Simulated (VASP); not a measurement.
# MnPbO3 (Pm-3m) in VASP: single point with r2SCAN

Aim: the single point of MnPbO3 with r2SCAN.

Everything below comes from runs of VASP 6.6.1. Logs are shortened: lines on timing, memory, paths and dates and some standing lists are left out, and cuts for length are marked.

## (1) The cell of the first run

The structure is cubic, space group Pm-3m (No. 221). The conventional cell has a = 3.915 Å, b = 3.915 Å, c = 3.915 Å, α = 90.00°, β = 90.00°, γ = 90.00°. Mn (site symmetry m-3m) has 6 O at 1.96 Å within 2.6 Å. Within 3.6 Å of Pb (site symmetry m-3m) lie 12 O at 2.77 Å and 8 Mn at 3.39 Å. O (site symmetry 4/mmm) has 2 Mn at 1.96 Å within 2.6 Å.

## (2) Single point, r2SCAN, collinear spin, ferromagnetic start

Contents of POSCAR:

```
MnPbO3
1.0
    3.9146330000      0.0000000000      0.0000000000
    0.0000000000      3.9146330000      0.0000000000
    0.0000000000      0.0000000000      3.9146330000
Mn Pb O
1 1 3
Direct
    0.5000000000      0.5000000000      0.5000000000
    0.0000000000      0.0000000000      0.0000000000
    0.0000000000      0.5000000000      0.5000000000
    0.5000000000      0.0000000000      0.5000000000
    0.5000000000      0.5000000000      0.0000000000
```

Contents of INCAR.step1:

```
  PREC = Accurate
  ENCUT = 660
  ISMEAR = -1
  SIGMA = 0.05
  LREAL = False
  LASPH = True
  NELM = 200
  ISPIN = 2
  MAGMOM = 4 0 0 0 0
  LMAXMIX = 4
  NBANDS = 34
  GGA = PE
  ALGO = Normal
  EDIFF = 1E-5
  LWAVE = True
  LCHARG = False
  GGA_COMPAT = False
```

Contents of INCAR.step2:

```
  PREC = Accurate
  ENCUT = 660
  EDIFF = 1E-6
  ISMEAR = -1
  SIGMA = 0.05
  LREAL = False
  LASPH = True
  NELM = 200
  ALGO = Normal
  ISIF = 2
  LWAVE = False
  LCHARG = True
  ISPIN = 2
  MAGMOM = 4 0 0 0 0
  LORBIT = 11
  LMAXMIX = 4
  METAGGA = R2SCAN
  LMIXTAU = True
  LELF = True
  LVHAR = True
  NBANDS = 34
  ISTART = 1
  GGA_COMPAT = False
```

Contents of KPOINTS:

```
Automatic mesh
0
Gamma
  6 6 6
```

Potentials or basis: VASP PAW PBE potentials, release 64 (Mn_pv, Pb_d, O).

Run with:

```sh
cat potpaw_PBE.64/Mn_pv/POTCAR potpaw_PBE.64/Pb_d/POTCAR potpaw_PBE.64/O/POTCAR > POTCAR
cp INCAR.step1 INCAR
mpirun -np 1 vasp_std > vasp.out
cp INCAR.step2 INCAR
mpirun -np 1 vasp_std > vasp.out
```

OUTCAR:

```text
PREC = Accurate
   ENCUT = 660
   EDIFF = 1E-6
   ISMEAR = -1
   LREAL = False
   LASPH = True
   NELM = 200
   ISIF = 2
   ISPIN = 2
   LORBIT = 11
   METAGGA = R2SCAN
   ISTART = 1

 ion  position               nearest neighbor table
   1  0.500  0.500  0.500-   3 1.96   4 1.96   5 1.96   5 1.96   4 1.96   3 1.96   2 3.39   2 3.39
                             2 3.39   2 3.39   2 3.39   2 3.39   2 3.39   2 3.39
   2  0.000  0.000  0.000-   3 2.77   4 2.77   5 2.77   3 2.77   4 2.77   3 2.77   5 2.77   3 2.77
                             4 2.77   5 2.77   4 2.77   5 2.77   1 3.39   1 3.39   1 3.39   1 3.39
   3  0.000  0.500  0.500-   1 1.96   1 1.96   2 2.77   2 2.77   2 2.77   2 2.77
   4  0.500  0.000  0.500-   1 1.96   1 1.96   2 2.77   2 2.77   2 2.77   2 2.77
   5  0.500  0.500  0.000-   1 1.96   1 1.96   2 2.77   2 2.77   2 2.77   2 2.77

  LATTYP: Found a simple cubic cell.
 ALAT       =     3.9146330000

  Lattice vectors:

 A1 = (   3.9146330000,   0.0000000000,   0.0000000000)
 A2 = (   0.0000000000,   3.9146330000,   0.0000000000)
 A3 = (   0.0000000000,   0.0000000000,   3.9146330000)

Analysis of symmetry for initial positions (statically):
=====================================================================
 Subroutine PRICEL returns:
 Original cell was already a primitive cell.

 Routine SETGRP: Setting up the symmetry group for a
 simple cubic supercell.

 Subroutine GETGRP returns: Found 48 space group operations
 (whereof 48 operations were pure point group operations)
 out of a pool of 48 trial point group operations.

The static configuration has the point symmetry O_h .

Analysis of symmetry for dynamics (positions and initial velocities):
=====================================================================
 Subroutine PRICEL returns:
 Original cell was already a primitive cell.

 Routine SETGRP: Setting up the symmetry group for a
 simple cubic supercell.

 Subroutine GETGRP returns: Found 48 space group operations
 (whereof 48 operations were pure point group operations)
 out of a pool of 48 trial point group operations.

The dynamic configuration has the point symmetry O_h .

Analysis of structural, dynamic, and magnetic symmetry:
=====================================================================
 Subroutine PRICEL returns:
 Original cell was already a primitive cell.

 Routine SETGRP: Setting up the symmetry group for a
 simple cubic supercell.

 Subroutine GETGRP returns: Found 48 space group operations
 (whereof 48 operations were pure point group operations)
 out of a pool of 48 trial point group operations.

The overall configuration has the point symmetry O_h .

 Subroutine INISYM returns: Found 48 space group operations
 (whereof 48 operations are pure point group operations),
 and found     1 'primitive' translations

----------------------------------------------------------------------------------------

                                     Primitive cell

  volume of cell :      59.9892

  direct lattice vectors                    reciprocal lattice vectors
     3.914633000  0.000000000  0.000000000     0.255451788  0.000000000  0.000000000
     0.000000000  3.914633000  0.000000000     0.000000000  0.255451788  0.000000000
     0.000000000  0.000000000  3.914633000     0.000000000  0.000000000  0.255451788

  length of vectors
     3.914633000  3.914633000  3.914633000     0.255451788  0.255451788  0.255451788

  position of ions in fractional coordinates (direct lattice)
     0.500000000  0.500000000  0.500000000
     0.000000000  0.000000000  0.000000000
     0.000000000  0.500000000  0.500000000
     0.500000000  0.000000000  0.500000000
     0.500000000  0.500000000  0.000000000

  ion indices of the primitive-cell ions
   primitive index   ion index
                 1           1
                 2           2
                 3           3
                 4           4
                 5           5

----------------------------------------------------------------------------------------

 KPOINTS: Automatic mesh

Automatic generation of k-mesh.
 Grid dimensions read from file:
 generate k-points for:    6    6    6

 Generating k-lattice:

  Cartesian coordinates                     Fractional coordinates (reciprocal lattice)
     0.042575298  0.000000000  0.000000000     0.166666667  0.000000000  0.000000000
     0.000000000  0.042575298  0.000000000     0.000000000  0.166666667  0.000000000
     0.000000000  0.000000000  0.042575298     0.000000000  0.000000000  0.166666667

  Length of vectors
     0.042575298  0.042575298  0.042575298

  Shift w.r.t. Gamma in fractional coordinates (k-lattice)
     0.000000000  0.000000000  0.000000000

 Subroutine IBZKPT returns following result:
 ===========================================

 Found     20 irreducible k-points:

 Following reciprocal coordinates:
            Coordinates               Weight
  0.000000  0.000000  0.000000      1.000000
  0.166667  0.000000  0.000000      6.000000
  0.333333  0.000000  0.000000      6.000000
  0.500000  0.000000  0.000000      3.000000
  0.166667  0.166667  0.000000     12.000000
  0.333333  0.166667  0.000000     24.000000
[... 12 lines left out ...]
  0.500000  0.500000  0.333333      6.000000
  0.500000  0.500000  0.500000      1.000000
   k-points           NKPTS =     20   k-points in BZ     NKDIM =     20   number of bands    NBANDS=     34
   number of dos      NEDOS =    301   number of ions     NIONS =      5
   total plane-waves  NPLWV =  46656
   dimension x,y,z NGX =    36 NGY =   36 NGZ =   36
   dimension x,y,z NGXF=    72 NGYF=   72 NGZF=   72
   ions per type =               1   1   3
   NGX,Y,Z   is equivalent  to a cutoff of  15.29, 15.29, 15.29 a.u.
   NGXF,Y,Z  is equivalent  to a cutoff of  30.58, 30.58, 30.58 a.u.
 SYSTEM =  unknown system
   PREC   = accura    normal or accurate (medium, high low for compatibility)
   ISTART =      1    job   : 0-new  1-cont  2-samecut
   ICHARG =      0    charge: 1-file 2-atom 10-const
   ISPIN  =      2    spin polarized calculation?
   LNONCOLLINEAR =      F non collinear calculations
   LSORBIT =      F    spin-orbit coupling
   LASPH  =      T    aspherical Exc in radial PAW
   ENCUT  =  660.0 eV  48.51 Ry    6.96 a.u.   8.20  8.20  8.20*2*pi/ulx,y,z
   NELM   =    200;   NELMIN=  2; NELMDL=  0     # of ELM steps
   EDIFF  = 0.1E-05   stopping-criterion for ELM
   LREAL  =      F    real-space projection
   EDIFFG = 0.1E-04   stopping-criterion for IOM
   NSW    =      0    number of steps for IOM
   IBRION =     -1    ionic relax: 0-MD 1-quasi-New 2-CG
   NFREE  =      0    steps in history (QN), initial steepest desc. (CG)
   ISIF   =      2    stress and relaxation
   ISYM   =      2    0-nonsym 1-usesym 2-fastsym
   POTIM  = 0.5000    time-step for ionic-motion
   TEBEG  =    0.0;   TEEND  =   0.0 temperature during run
   PSTRESS=    0.0 pullay stress
   NELECT =      45.0000    total number of electrons
   NUPDOWN=      -1.0000    fix difference up-down
   EMIN   =  10.00;   EMAX   =-10.00  energy-range for DOS
   EFERMI =   0.00;   METHOD = LEGACY
   ISMEAR =    -1;   SIGMA  =   0.05  broadening in eV -4-tet -1-fermi 0-gaus
   EFERMI_NEDOS =   21; number of points for ismear=-14 and -15
   IALGO  =     38    algorithm
   IMIX   =      4    mixing-type and parameters
     AMIX     =   0.40;   BMIX     =  1.00
     AMIX_MAG =   1.60;   BMIX_MAG =  1.00
  volume/ion in A,a.u.               =      12.00        80.97
  Fermi-wavevector in a.u.,A,eV,Ry     =   1.487492  2.810952 30.104689  2.212632
  Thomas-Fermi vector in A             =   2.600646
   LORBIT       =     11    0 simple, 1 ext, 2 COOP (PROOUT), +10 PAW based schemes
   METAGGA = R2SCAN    functional components
   LHFCALC =     F    Hartree Fock is set to
   AEXX    =    0.0000 exact exchange contribution
   IVDW    =     0    specifies the selected vdW correction
   LEPSILON=     F    determine dielectric tensor
   LRPA    =     F    only Hartree local field effects (RPA)
 spin polarized calculation
  energy-cutoff  :      660.00
  volume of cell :       59.99
 maximum number of plane-waves:      2332
 NGX is ok and might be reduce to    36
   NGX = 17   NGY = 17   NGZ = 17

 number of electron      45.0000003 magnetization       3.0219402

 Free energy of the ion-electron system (eV)
  ---------------------------------------------------
  ext. energy  EPLUGINS =         0.00000000
  ---------------------------------------------------
  free energy    TOTEN  =       -97.09051760 eV

  energy without entropy =      -97.07586359  energy(sigma->0) =      -97.08319060

 E-fermi :   5.7225     XC(G=0): -12.3769

 val. band max:        5.7092409717   @ k =   0.5000   0.0000   0.0000
 cond. band min:       5.7571667389   @ k =   0.5000   0.1667   0.1667
 fundamental gap:      0.0479257672
 Fermi energy:         5.7224589176

 spin component 1

 k-point     1 :       0.0000    0.0000    0.0000
  band No.  band energies     occupation
      1     -46.9159      1.00000
      2     -46.9159      1.00000
      3     -46.9158      1.00000
      4     -13.6546      1.00000
      5     -12.2010      1.00000
      6     -12.2010      1.00000
[... 26 lines left out ...]
     33      21.4198      0.00000
     34      21.4198      0.00000

 k-point     2 :       0.1667    0.0000    0.0000
  band No.  band energies     occupation
      1     -46.9169      1.00000
      2     -46.9158      1.00000
      3     -46.9157      1.00000
      4     -13.5361      1.00000
      5     -12.2214      1.00000
      6     -12.1646      1.00000
[... 26 lines left out ...]
     33      21.5284      0.00000
     34      21.5286      0.00000
[... 627 lines left out ...]
     33      21.4407      0.00000
     34      23.8771      0.00000

 k-point    20 :       0.5000    0.5000    0.5000
  band No.  band energies     occupation
      1     -46.9193      1.00000
      2     -46.9193      1.00000
      3     -46.9192      1.00000
      4     -12.3778      1.00000
      5     -12.3778      1.00000
      6     -12.3778      1.00000
[... 26 lines left out ...]
     33      21.6497      0.00000
     34      25.8617      0.00000
 Fermi energy:         5.7224589176

 spin component 2

 k-point     1 :       0.0000    0.0000    0.0000
  band No.  band energies     occupation
      1     -42.4360      1.00000
      2     -42.4360      1.00000
      3     -42.4359      1.00000
      4     -13.7133      1.00000
      5     -12.2571      1.00000
      6     -12.2571      1.00000
[... 26 lines left out ...]
     33      22.0532      0.00000
     34      22.0533      0.00000

 k-point     2 :       0.1667    0.0000    0.0000
  band No.  band energies     occupation
      1     -42.4376      1.00000
      2     -42.4359      1.00000
      3     -42.4359      1.00000
      4     -13.5958      1.00000
      5     -12.2803      1.00000
      6     -12.2216      1.00000
[... 26 lines left out ...]
     33      22.0611      0.00000
     34      22.0611      0.00000
[... 627 lines left out ...]
     33      21.8561      0.00000
     34      23.9371      0.00000

 k-point    20 :       0.5000    0.5000    0.5000
  band No.  band energies     occupation
      1     -42.4419      1.00000
      2     -42.4419      1.00000
      3     -42.4419      1.00000
      4     -12.4455      1.00000
      5     -12.4455      1.00000
      6     -12.4455      1.00000
[... 26 lines left out ...]
     33      22.0761      0.00000
     34      25.9172      0.00000

------------------------ aborting loop because EDIFF is reached ----------------------------------------

  FORCE on cell =-STRESS in cart. coord.  units (eV):
  Direction    XX          YY          ZZ          XY          YZ          ZX
  --------------------------------------------------------------------------------------
  -------------------------------------------------------------------------------------
  Total       -3.3417134     -3.3417134     -3.3417134     -0.0000000     -0.0000000     -0.0000000
  in kB      -89.2496707    -89.2496707    -89.2496707     -0.0000000     -0.0000000     -0.0000000
  external PRESSURE =     -89.2496707 kB  Pullay stress =       0.0000000 kB

 VOLUME and BASIS-vectors are now :
 -----------------------------------------------------------------------------
  energy-cutoff  :      660.00
  volume of cell :       59.99
      direct lattice vectors                 reciprocal lattice vectors
     3.914633000  0.000000000  0.000000000     0.255451788  0.000000000  0.000000000
     0.000000000  3.914633000  0.000000000     0.000000000  0.255451788  0.000000000
     0.000000000  0.000000000  3.914633000     0.000000000  0.000000000  0.255451788

 POSITION                                       TOTAL-FORCE (eV/Angst)
 -----------------------------------------------------------------------------------
      1.95732      1.95732      1.95732         0.000000      0.000000      0.000000
      0.00000      0.00000      0.00000         0.000000      0.000000      0.000000
      0.00000      1.95732      1.95732         0.000000      0.000000      0.000000
      1.95732      0.00000      1.95732         0.000000      0.000000      0.000000
      1.95732      1.95732      0.00000         0.000000      0.000000      0.000000
 -----------------------------------------------------------------------------------
    total drift:                                0.000000      0.000000      0.000000

  FREE ENERGIE OF THE ION-ELECTRON SYSTEM (eV)
  ---------------------------------------------------
  free  energy   TOTEN  =       -97.0905176019 eV

  energy  without entropy=      -97.0758635940  energy(sigma->0) =      -97.08319060

 total charge

# of ion       s       p       d       tot
------------------------------------------
    1        0.322   6.357   4.789  11.468
    2        1.503   0.332   9.861  11.696
    3        1.571   3.427   0.000   4.998
    4        1.571   3.427   0.000   4.998
    5        1.571   3.427   0.000   4.998
--------------------------------------------------
tot          6.538  16.970  14.650  38.158

 magnetization (x)

# of ion       s       p       d       tot
------------------------------------------
    1        0.008   0.013   3.062   3.083
    2       -0.038   0.014   0.000  -0.024
    3        0.003  -0.044   0.000  -0.041
    4        0.003  -0.044   0.000  -0.041
    5        0.003  -0.044   0.000  -0.041
--------------------------------------------------
tot         -0.020  -0.105   3.062   2.937
```

Wall time 12 min (1 thread of Oxide Virtual Turin-like, shared host); peak memory 0.28 GiB.

What came out:

```yaml
Free_energy: -97.0905 eV
Pressure: -8.9 GPa
Band_gap_on_the_k_mesh: zero (filled and empty bands overlap)
Net_moment: 3.02 μB per cell
Site_moments: Mn +3.08; Pb -0.02; O -0.04 μB
Valence_electrons_inside_the_program's_atomic_spheres: Mn 11.47; Pb 11.70; O 5.00
```

Caveat: the cell stands under tension; the PAW data sets were made with another functional, which shifts forces and pressure a little; spin-orbit coupling is left out, which moves the levels of the heavy elements; a cell with one magnetic atom can't hold antiferromagnetic order, which such compounds often take; semilocal functionals often make such compounds metallic where correlation or magnetic order opens a gap, which also shifts bond lengths.

The gap in the log of VASP goes by the Fermi energy; the results here count the filled bands.